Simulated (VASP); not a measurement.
# RbSbO3 (Pm-3m) in VASP: notebook

RbSbO3 is run at these levels: r2SCAN; tasks: single point.

Program: VASP 6.6.1. These are calculated values, not measurements. Logs are shortened: lines on timing, memory, paths and dates and some standing lists are left out, and cuts for length are marked.

## (1) The cell of the first run

Symmetry: Pm-3m, No. 221, cubic system. Conventional cell: a = 4.007 Å, b = 4.007 Å, c = 4.007 Å, α = 90.00°, β = 90.00°, γ = 90.00°. Within 3.7 Å of Rb (site symmetry m-3m) lie 12 O at 2.83 Å and 8 Sb at 3.47 Å. Within 2.7 Å of Sb (site symmetry m-3m) lie 6 O at 2.00 Å. O (site symmetry 4/mmm) has 2 Sb at 2.00 Å within 2.7 Å.

## (2) Single point, r2SCAN

POSCAR

```
RbSbO3
1.0
    4.0070361611      0.0000000000      0.0000000000
    0.0000000000      4.0070361611      0.0000000000
    0.0000000000      0.0000000000      4.0070361611
Rb Sb O
1 1 3
Direct
    0.0000000000      0.0000000000      0.0000000000
    0.5000000000      0.5000000000      0.5000000000
    0.5000000000      0.5000000000      0.0000000000
    0.5000000000      0.0000000000      0.5000000000
    0.0000000000      0.5000000000      0.5000000000
```

INCAR.step1

```
ALGO = Normal ; EDIFF = 1E-4
ENCUT = 520 ; GGA = PE
ISMEAR = 1 ; LASPH = True
LCHARG = False ; LREAL = False
LWAVE = True ; NBANDS = 24
NELM = 60 ; PREC = Accurate
SIGMA = 0.15
```

INCAR.step2

```
ALGO = Normal ; EDIFF = 1E-6
ENCUT = 520 ; ISIF = 2
ISMEAR = 1 ; ISTART = 1
LASPH = True ; LCHARG = True
LELF = True ; LMIXTAU = True
LREAL = False ; LVHAR = True
LWAVE = False ; METAGGA = R2SCAN
NBANDS = 24 ; NELM = 60
PREC = Accurate ; SIGMA = 0.15
```

KPOINTS

```
k-points
0
Gamma
  4 4 4
```

Potentials or basis: VASP PAW PBE potentials, release 64 (Rb_sv, Sb, O).

Launch:

```sh
cat potpaw_PBE.64/Rb_sv/POTCAR potpaw_PBE.64/Sb/POTCAR potpaw_PBE.64/O/POTCAR > POTCAR
cp INCAR.step1 INCAR
mpirun -np 1 vasp_std > vasp.out
cp INCAR.step2 INCAR
mpirun -np 1 vasp_std > vasp.out
```

OUTCAR:

```text
EDIFF = 1E-6
   ENCUT = 520
   ISIF = 2
   ISMEAR = 1
   ISTART = 1
   LASPH = True
   LREAL = False
   METAGGA = R2SCAN
   NELM = 60
   PREC = Accurate

 ion  position               nearest neighbor table
   1  0.000  0.000  0.000-   3 2.83   4 2.83   5 2.83   4 2.83   5 2.83   3 2.83   5 2.83   5 2.83
                             3 2.83   4 2.83   4 2.83   3 2.83   2 3.47   2 3.47   2 3.47   2 3.47
   2  0.500  0.500  0.500-   3 2.00   4 2.00   5 2.00   3 2.00   4 2.00   5 2.00   1 3.47   1 3.47
                             1 3.47   1 3.47   1 3.47   1 3.47   1 3.47   1 3.47
   3  0.500  0.500  0.000-   2 2.00   2 2.00   1 2.83   1 2.83   1 2.83   1 2.83
   4  0.500  0.000  0.500-   2 2.00   2 2.00   1 2.83   1 2.83   1 2.83   1 2.83
   5  0.000  0.500  0.500-   2 2.00   2 2.00   1 2.83   1 2.83   1 2.83   1 2.83

  LATTYP: Found a simple cubic cell.
 ALAT       =     4.0070361611

  Lattice vectors:

 A1 = (   4.0070361611,   0.0000000000,   0.0000000000)
 A2 = (   0.0000000000,   4.0070361611,   0.0000000000)
 A3 = (   0.0000000000,   0.0000000000,   4.0070361611)

Analysis of symmetry for initial positions (statically):
=====================================================================
 Subroutine PRICEL returns:
 Original cell was already a primitive cell.

 Routine SETGRP: Setting up the symmetry group for a
 simple cubic supercell.

 Subroutine GETGRP returns: Found 48 space group operations
 (whereof 48 operations were pure point group operations)
 out of a pool of 48 trial point group operations.

The static configuration has the point symmetry O_h .

Analysis of symmetry for dynamics (positions and initial velocities):
=====================================================================
 Subroutine PRICEL returns:
 Original cell was already a primitive cell.

 Routine SETGRP: Setting up the symmetry group for a
 simple cubic supercell.

 Subroutine GETGRP returns: Found 48 space group operations
 (whereof 48 operations were pure point group operations)
 out of a pool of 48 trial point group operations.

The dynamic configuration has the point symmetry O_h .

 Subroutine INISYM returns: Found 48 space group operations
 (whereof 48 operations are pure point group operations),
 and found     1 'primitive' translations

----------------------------------------------------------------------------------------

                                     Primitive cell

  volume of cell :      64.3383

  direct lattice vectors                    reciprocal lattice vectors
     4.007036161  0.000000000  0.000000000     0.249561012  0.000000000  0.000000000
     0.000000000  4.007036161  0.000000000     0.000000000  0.249561012  0.000000000
     0.000000000  0.000000000  4.007036161     0.000000000  0.000000000  0.249561012

  length of vectors
     4.007036161  4.007036161  4.007036161     0.249561012  0.249561012  0.249561012

  position of ions in fractional coordinates (direct lattice)
     0.000000000  0.000000000  0.000000000
     0.500000000  0.500000000  0.500000000
     0.500000000  0.500000000  0.000000000
     0.500000000  0.000000000  0.500000000
     0.000000000  0.500000000  0.500000000

  ion indices of the primitive-cell ions
   primitive index   ion index
                 1           1
                 2           2
                 3           3
                 4           4
                 5           5

----------------------------------------------------------------------------------------

 KPOINTS: k-points

Automatic generation of k-mesh.
 Grid dimensions read from file:
 generate k-points for:    4    4    4

 Generating k-lattice:

  Cartesian coordinates                     Fractional coordinates (reciprocal lattice)
     0.062390253  0.000000000  0.000000000     0.250000000  0.000000000  0.000000000
     0.000000000  0.062390253  0.000000000     0.000000000  0.250000000  0.000000000
     0.000000000  0.000000000  0.062390253     0.000000000  0.000000000  0.250000000

  Length of vectors
     0.062390253  0.062390253  0.062390253

  Shift w.r.t. Gamma in fractional coordinates (k-lattice)
     0.000000000  0.000000000  0.000000000

 Subroutine IBZKPT returns following result:
 ===========================================

 Found     10 irreducible k-points:

 Following reciprocal coordinates:
            Coordinates               Weight
  0.000000  0.000000  0.000000      1.000000
  0.250000  0.000000  0.000000      6.000000
  0.500000  0.000000  0.000000      3.000000
  0.250000  0.250000  0.000000     12.000000
  0.500000  0.250000  0.000000     12.000000
  0.500000  0.500000  0.000000      3.000000
  0.250000  0.250000  0.250000      8.000000
  0.500000  0.250000  0.250000     12.000000
  0.500000  0.500000  0.250000      6.000000
  0.500000  0.500000  0.500000      1.000000
   k-points           NKPTS =     10   k-points in BZ     NKDIM =     10   number of bands    NBANDS=     24
   number of dos      NEDOS =    301   number of ions     NIONS =      5
   total plane-waves  NPLWV =  27000
   dimension x,y,z NGX =    30 NGY =   30 NGZ =   30
   dimension x,y,z NGXF=    60 NGYF=   60 NGZF=   60
   ions per type =               1   1   3
   NGX,Y,Z   is equivalent  to a cutoff of  12.45, 12.45, 12.45 a.u.
   NGXF,Y,Z  is equivalent  to a cutoff of  24.89, 24.89, 24.89 a.u.
 SYSTEM =  unknown system
   PREC   = accura    normal or accurate (medium, high low for compatibility)
   ISTART =      1    job   : 0-new  1-cont  2-samecut
   ICHARG =      0    charge: 1-file 2-atom 10-const
   ISPIN  =      1    spin polarized calculation?
   LNONCOLLINEAR =      F non collinear calculations
   LSORBIT =      F    spin-orbit coupling
   LASPH  =      T    aspherical Exc in radial PAW
   ENCUT  =  520.0 eV  38.22 Ry    6.18 a.u.   7.45  7.45  7.45*2*pi/ulx,y,z
   NELM   =     60;   NELMIN=  2; NELMDL=  0     # of ELM steps
   EDIFF  = 0.1E-05   stopping-criterion for ELM
   LREAL  =      F    real-space projection
   EDIFFG = 0.1E-04   stopping-criterion for IOM
   NSW    =      0    number of steps for IOM
   IBRION =     -1    ionic relax: 0-MD 1-quasi-New 2-CG
   NFREE  =      0    steps in history (QN), initial steepest desc. (CG)
   ISIF   =      2    stress and relaxation
   ISYM   =      2    0-nonsym 1-usesym 2-fastsym
   POTIM  = 0.5000    time-step for ionic-motion
   TEBEG  =    0.0;   TEEND  =   0.0 temperature during run
   PSTRESS=    0.0 pullay stress
   NELECT =      32.0000    total number of electrons
   NUPDOWN=      -1.0000    fix difference up-down
   EMIN   =  10.00;   EMAX   =-10.00  energy-range for DOS
   EFERMI =   0.00;   METHOD = LEGACY
   ISMEAR =     1;   SIGMA  =   0.15  broadening in eV -4-tet -1-fermi 0-gaus
   EFERMI_NEDOS =   21; number of points for ismear=-14 and -15
   IALGO  =     38    algorithm
   IMIX   =      4    mixing-type and parameters
     AMIX     =   0.40;   BMIX     =  1.00
     AMIX_MAG =   1.60;   BMIX_MAG =  1.00
  volume/ion in A,a.u.               =      12.87        86.84
  Fermi-wavevector in a.u.,A,eV,Ry     =   1.297084  2.451134 22.890821  1.682428
  Thomas-Fermi vector in A             =   2.428499
   LORBIT       =      0    0 simple, 1 ext, 2 COOP (PROOUT), +10 PAW based schemes
   METAGGA = R2SCAN    functional components
   LHFCALC =     F    Hartree Fock is set to
   AEXX    =    0.0000 exact exchange contribution
   IVDW    =     0    specifies the selected vdW correction
   LEPSILON=     F    determine dielectric tensor
   LRPA    =     F    only Hartree local field effects (RPA)
 non-spin polarized calculation
 Methfessel and Paxton  Order N= 1 SIGMA  =   0.15
  energy-cutoff  :      520.00
  volume of cell :       64.34
 maximum number of plane-waves:      1750
 NGX is ok and might be reduce to    30
   NGX = 15   NGY = 15   NGZ = 15

 number of electron      31.9999981 magnetization

 Free energy of the ion-electron system (eV)
  ---------------------------------------------------
  ext. energy  EPLUGINS =         0.00000000
  ---------------------------------------------------
  free energy    TOTEN  =       -65.63727261 eV

  energy without entropy =      -65.63574198  energy(sigma->0) =      -65.63676240

 E-fermi :   3.8027     XC(G=0): -11.5471

 val. band max:        3.7335716691   @ k =   0.5000   0.5000   0.5000
 cond. band min:       5.2811642924   @ k =   0.2500   0.0000   0.0000
 fundamental gap:      1.5475926233
 Fermi energy:         3.8026818078

 k-point     1 :       0.0000    0.0000    0.0000
  band No.  band energies     occupation
      1     -20.5201      2.00000
      2     -16.0108      2.00000
      3     -13.3444      2.00000
      4     -13.3444      2.00000
      5      -4.5506      2.00000
      6      -4.5506      2.00000
[... 16 lines left out ...]
     23      14.1390      0.00000
     24      17.4494      0.00000

 k-point     2 :       0.2500    0.0000    0.0000
  band No.  band energies     occupation
      1     -20.4628      2.00000
      2     -15.8600      2.00000
      3     -13.8367      2.00000
      4     -13.3324      2.00000
      5      -4.3278      2.00000
      6      -4.3278      2.00000
[... 16 lines left out ...]
     23      14.6734      0.00000
     24      16.0121      0.00000

 k-point     3 :       0.5000    0.0000    0.0000
  band No.  band energies     occupation
      1     -20.4037      2.00000
      2     -15.6053      2.00000
      3     -14.4118      2.00000
      4     -13.3209      2.00000
      5      -4.0414      2.00000
      6      -4.0414      2.00000
[... 16 lines left out ...]
     23      15.5233      0.00000
     24      16.7455      0.00000
[... 136 lines left out ...]
 k-point     9 :       0.5000    0.5000    0.2500
  band No.  band energies     occupation
      1     -20.3195      2.00000
      2     -14.5446      2.00000
      3     -14.4749      2.00000
      4     -14.4749      2.00000
      5      -6.9079      2.00000
      6      -4.5630      2.00000
[... 16 lines left out ...]
     23      16.6046      0.00000
     24      16.6046      0.00000

 k-point    10 :       0.5000    0.5000    0.5000
  band No.  band energies     occupation
      1     -20.3006      2.00000
      2     -14.4395      2.00000
      3     -14.4395      2.00000
      4     -14.4395      2.00000
      5      -7.8406      2.00000
      6      -4.7869      2.00000
[... 16 lines left out ...]
     23      16.6348      0.00000
     24      16.7965      0.00000

------------------------ aborting loop because EDIFF is reached ----------------------------------------

  FORCE on cell =-STRESS in cart. coord.  units (eV):
  Direction    XX          YY          ZZ          XY          YZ          ZX
  --------------------------------------------------------------------------------------
  -------------------------------------------------------------------------------------
  Total        0.9789319      0.9789319      0.9789319      0.0000000      0.0000000     -0.0000000
  in kB       24.3777303     24.3777303     24.3777303      0.0000000      0.0000000     -0.0000000
  external PRESSURE =      24.3777303 kB  Pullay stress =       0.0000000 kB

 VOLUME and BASIS-vectors are now :
 -----------------------------------------------------------------------------
  energy-cutoff  :      520.00
  volume of cell :       64.34
      direct lattice vectors                 reciprocal lattice vectors
     4.007036161  0.000000000  0.000000000     0.249561012  0.000000000  0.000000000
     0.000000000  4.007036161  0.000000000     0.000000000  0.249561012  0.000000000
     0.000000000  0.000000000  4.007036161     0.000000000  0.000000000  0.249561012

 POSITION                                       TOTAL-FORCE (eV/Angst)
 -----------------------------------------------------------------------------------
      0.00000      0.00000      0.00000         0.000000      0.000000      0.000000
      2.00352      2.00352      2.00352         0.000000      0.000000      0.000000
      2.00352      2.00352      0.00000         0.000000      0.000000      0.000000
      2.00352      0.00000      2.00352         0.000000      0.000000      0.000000
      0.00000      2.00352      2.00352         0.000000      0.000000      0.000000
 -----------------------------------------------------------------------------------
    total drift:                                0.000000      0.000000     -0.000000

  FREE ENERGIE OF THE ION-ELECTRON SYSTEM (eV)
  ---------------------------------------------------
  free  energy   TOTEN  =       -65.6372726097 eV

  energy  without entropy=      -65.6357419814  energy(sigma->0) =      -65.63676240
```

It took 82 s on 1 thread of AMD EPYC 7R43 (Zen 3), shared host; peak memory 0.14 GiB.

Results:

| Item | Value |
| --- | --- |
| Free energy | -65.6373 eV |
| Pressure | 2.4 GPa |
| Band gap on the k mesh | zero (band 16 reaches 3.73 eV, above the bottom of band 17 at 3.02 eV) |

Levels at points of the mesh, in eV from the Fermi level:
```tsv
k point	band 13	band 14	band 15	band 16	band 17	band 18	band 19	band 20
(0.00, 0.00, 0.00)	-1.20	-1.07	-0.78	-0.78	-0.78	8.52	8.52	9.31
(0.50, 0.00, 0.00)	-1.34	-1.34	-1.23	-1.23	3.91	9.29	10.27	11.05
(0.50, 0.50, 0.00)	-1.78	-1.39	-1.39	-0.11	6.52	8.10	8.10	10.76
(0.50, 0.50, 0.50)	-1.84	-0.07	-0.07	-0.07	6.15	6.15	6.15	8.92
```

Caveat: the k points lie up to 0.39 Å⁻¹ apart; the PAW data sets were made with another functional, which shifts forces and pressure a little; spin-orbit coupling is left out, which moves the levels of the heavy elements.

## (3) Single point, r2SCAN

This run uses another cell than the first one, of 13.14 Å³/atom, 1.021 times its volume.

Changes to POSCAR since step 2:

```diff
@@ -2,5 +2,5 @@
 1.0
-    4.0070361611      0.0000000000      0.0000000000
-    0.0000000000      4.0070361611      0.0000000000
-    0.0000000000      0.0000000000      4.0070361611
+    4.0352556554      0.0000000000      0.0000000000
+    0.0000000000      4.0352556554      0.0000000000
+    0.0000000000      0.0000000000      4.0352556554
 Rb Sb O
```

INCAR.step1

```
SYSTEM = RbSbO3
PREC = Accurate ; ENCUT = 520
ISMEAR = 1 ; SIGMA = 0.15
LREAL = .FALSE. ; LASPH = .TRUE.
NELM = 80 ; NBANDS = 24
GGA = PE ; ALGO = Normal
EDIFF = 1E-4 ; LWAVE = .TRUE.
LCHARG = .FALSE.
```

INCAR.step2

```
SYSTEM = RbSbO3
PREC = Accurate ; ENCUT = 520
EDIFF = 1E-6 ; ISMEAR = 1
SIGMA = 0.15 ; LREAL = .FALSE.
LASPH = .TRUE. ; NELM = 80
ALGO = Normal ; ISIF = 2
LWAVE = .FALSE. ; LCHARG = .FALSE.
METAGGA = R2SCAN ; LMIXTAU = .TRUE.
NBANDS = 24 ; ISTART = 1
```

KPOINTS

```
Automatic mesh
0
G
  4 4 4
  0 0 0
```

Potentials or basis: VASP PAW PBE potentials, release 64 (Rb_sv, Sb, O).

Launch:

```sh
cat potpaw_PBE.64/Rb_sv/POTCAR potpaw_PBE.64/Sb/POTCAR potpaw_PBE.64/O/POTCAR > POTCAR
cp INCAR.step1 INCAR
mpirun -np 1 vasp_std > vasp.out
cp INCAR.step2 INCAR
mpirun -np 1 vasp_std > vasp.out
```

Wall time 75 s (1 thread of AMD EPYC 7R43 (Zen 3), shared host); peak memory 0.14 GiB.

Results (log left out):

```yaml
Free_energy: -65.6445 eV
Pressure: -1.0 GPa
Band_gap_on_the_k_mesh: zero (band 16 reaches 3.53 eV, above the bottom of band 17 at 2.83 eV)
```

Levels at points of the mesh, in eV from the Fermi level:
```tsv
k point	band 14	band 15	band 16	band 17	band 18	band 19
(0.00, 0.00, 0.00)	-1.16	-0.78	-0.78	-0.78	8.51	8.51
(0.50, 0.00, 0.00)	-1.30	-1.22	-1.22	3.65	9.01	10.22
(0.50, 0.50, 0.00)	-1.39	-1.39	-0.11	6.22	7.85	7.85
(0.50, 0.50, 0.50)	-0.07	-0.07	-0.07	5.98	5.98	5.98
```

Caveat: the k points lie up to 0.39 Å⁻¹ apart; the PAW data sets were made with another functional, which shifts forces and pressure a little; spin-orbit coupling is left out, which moves the levels of the heavy elements.

(Part 1 of 2 ends here.)
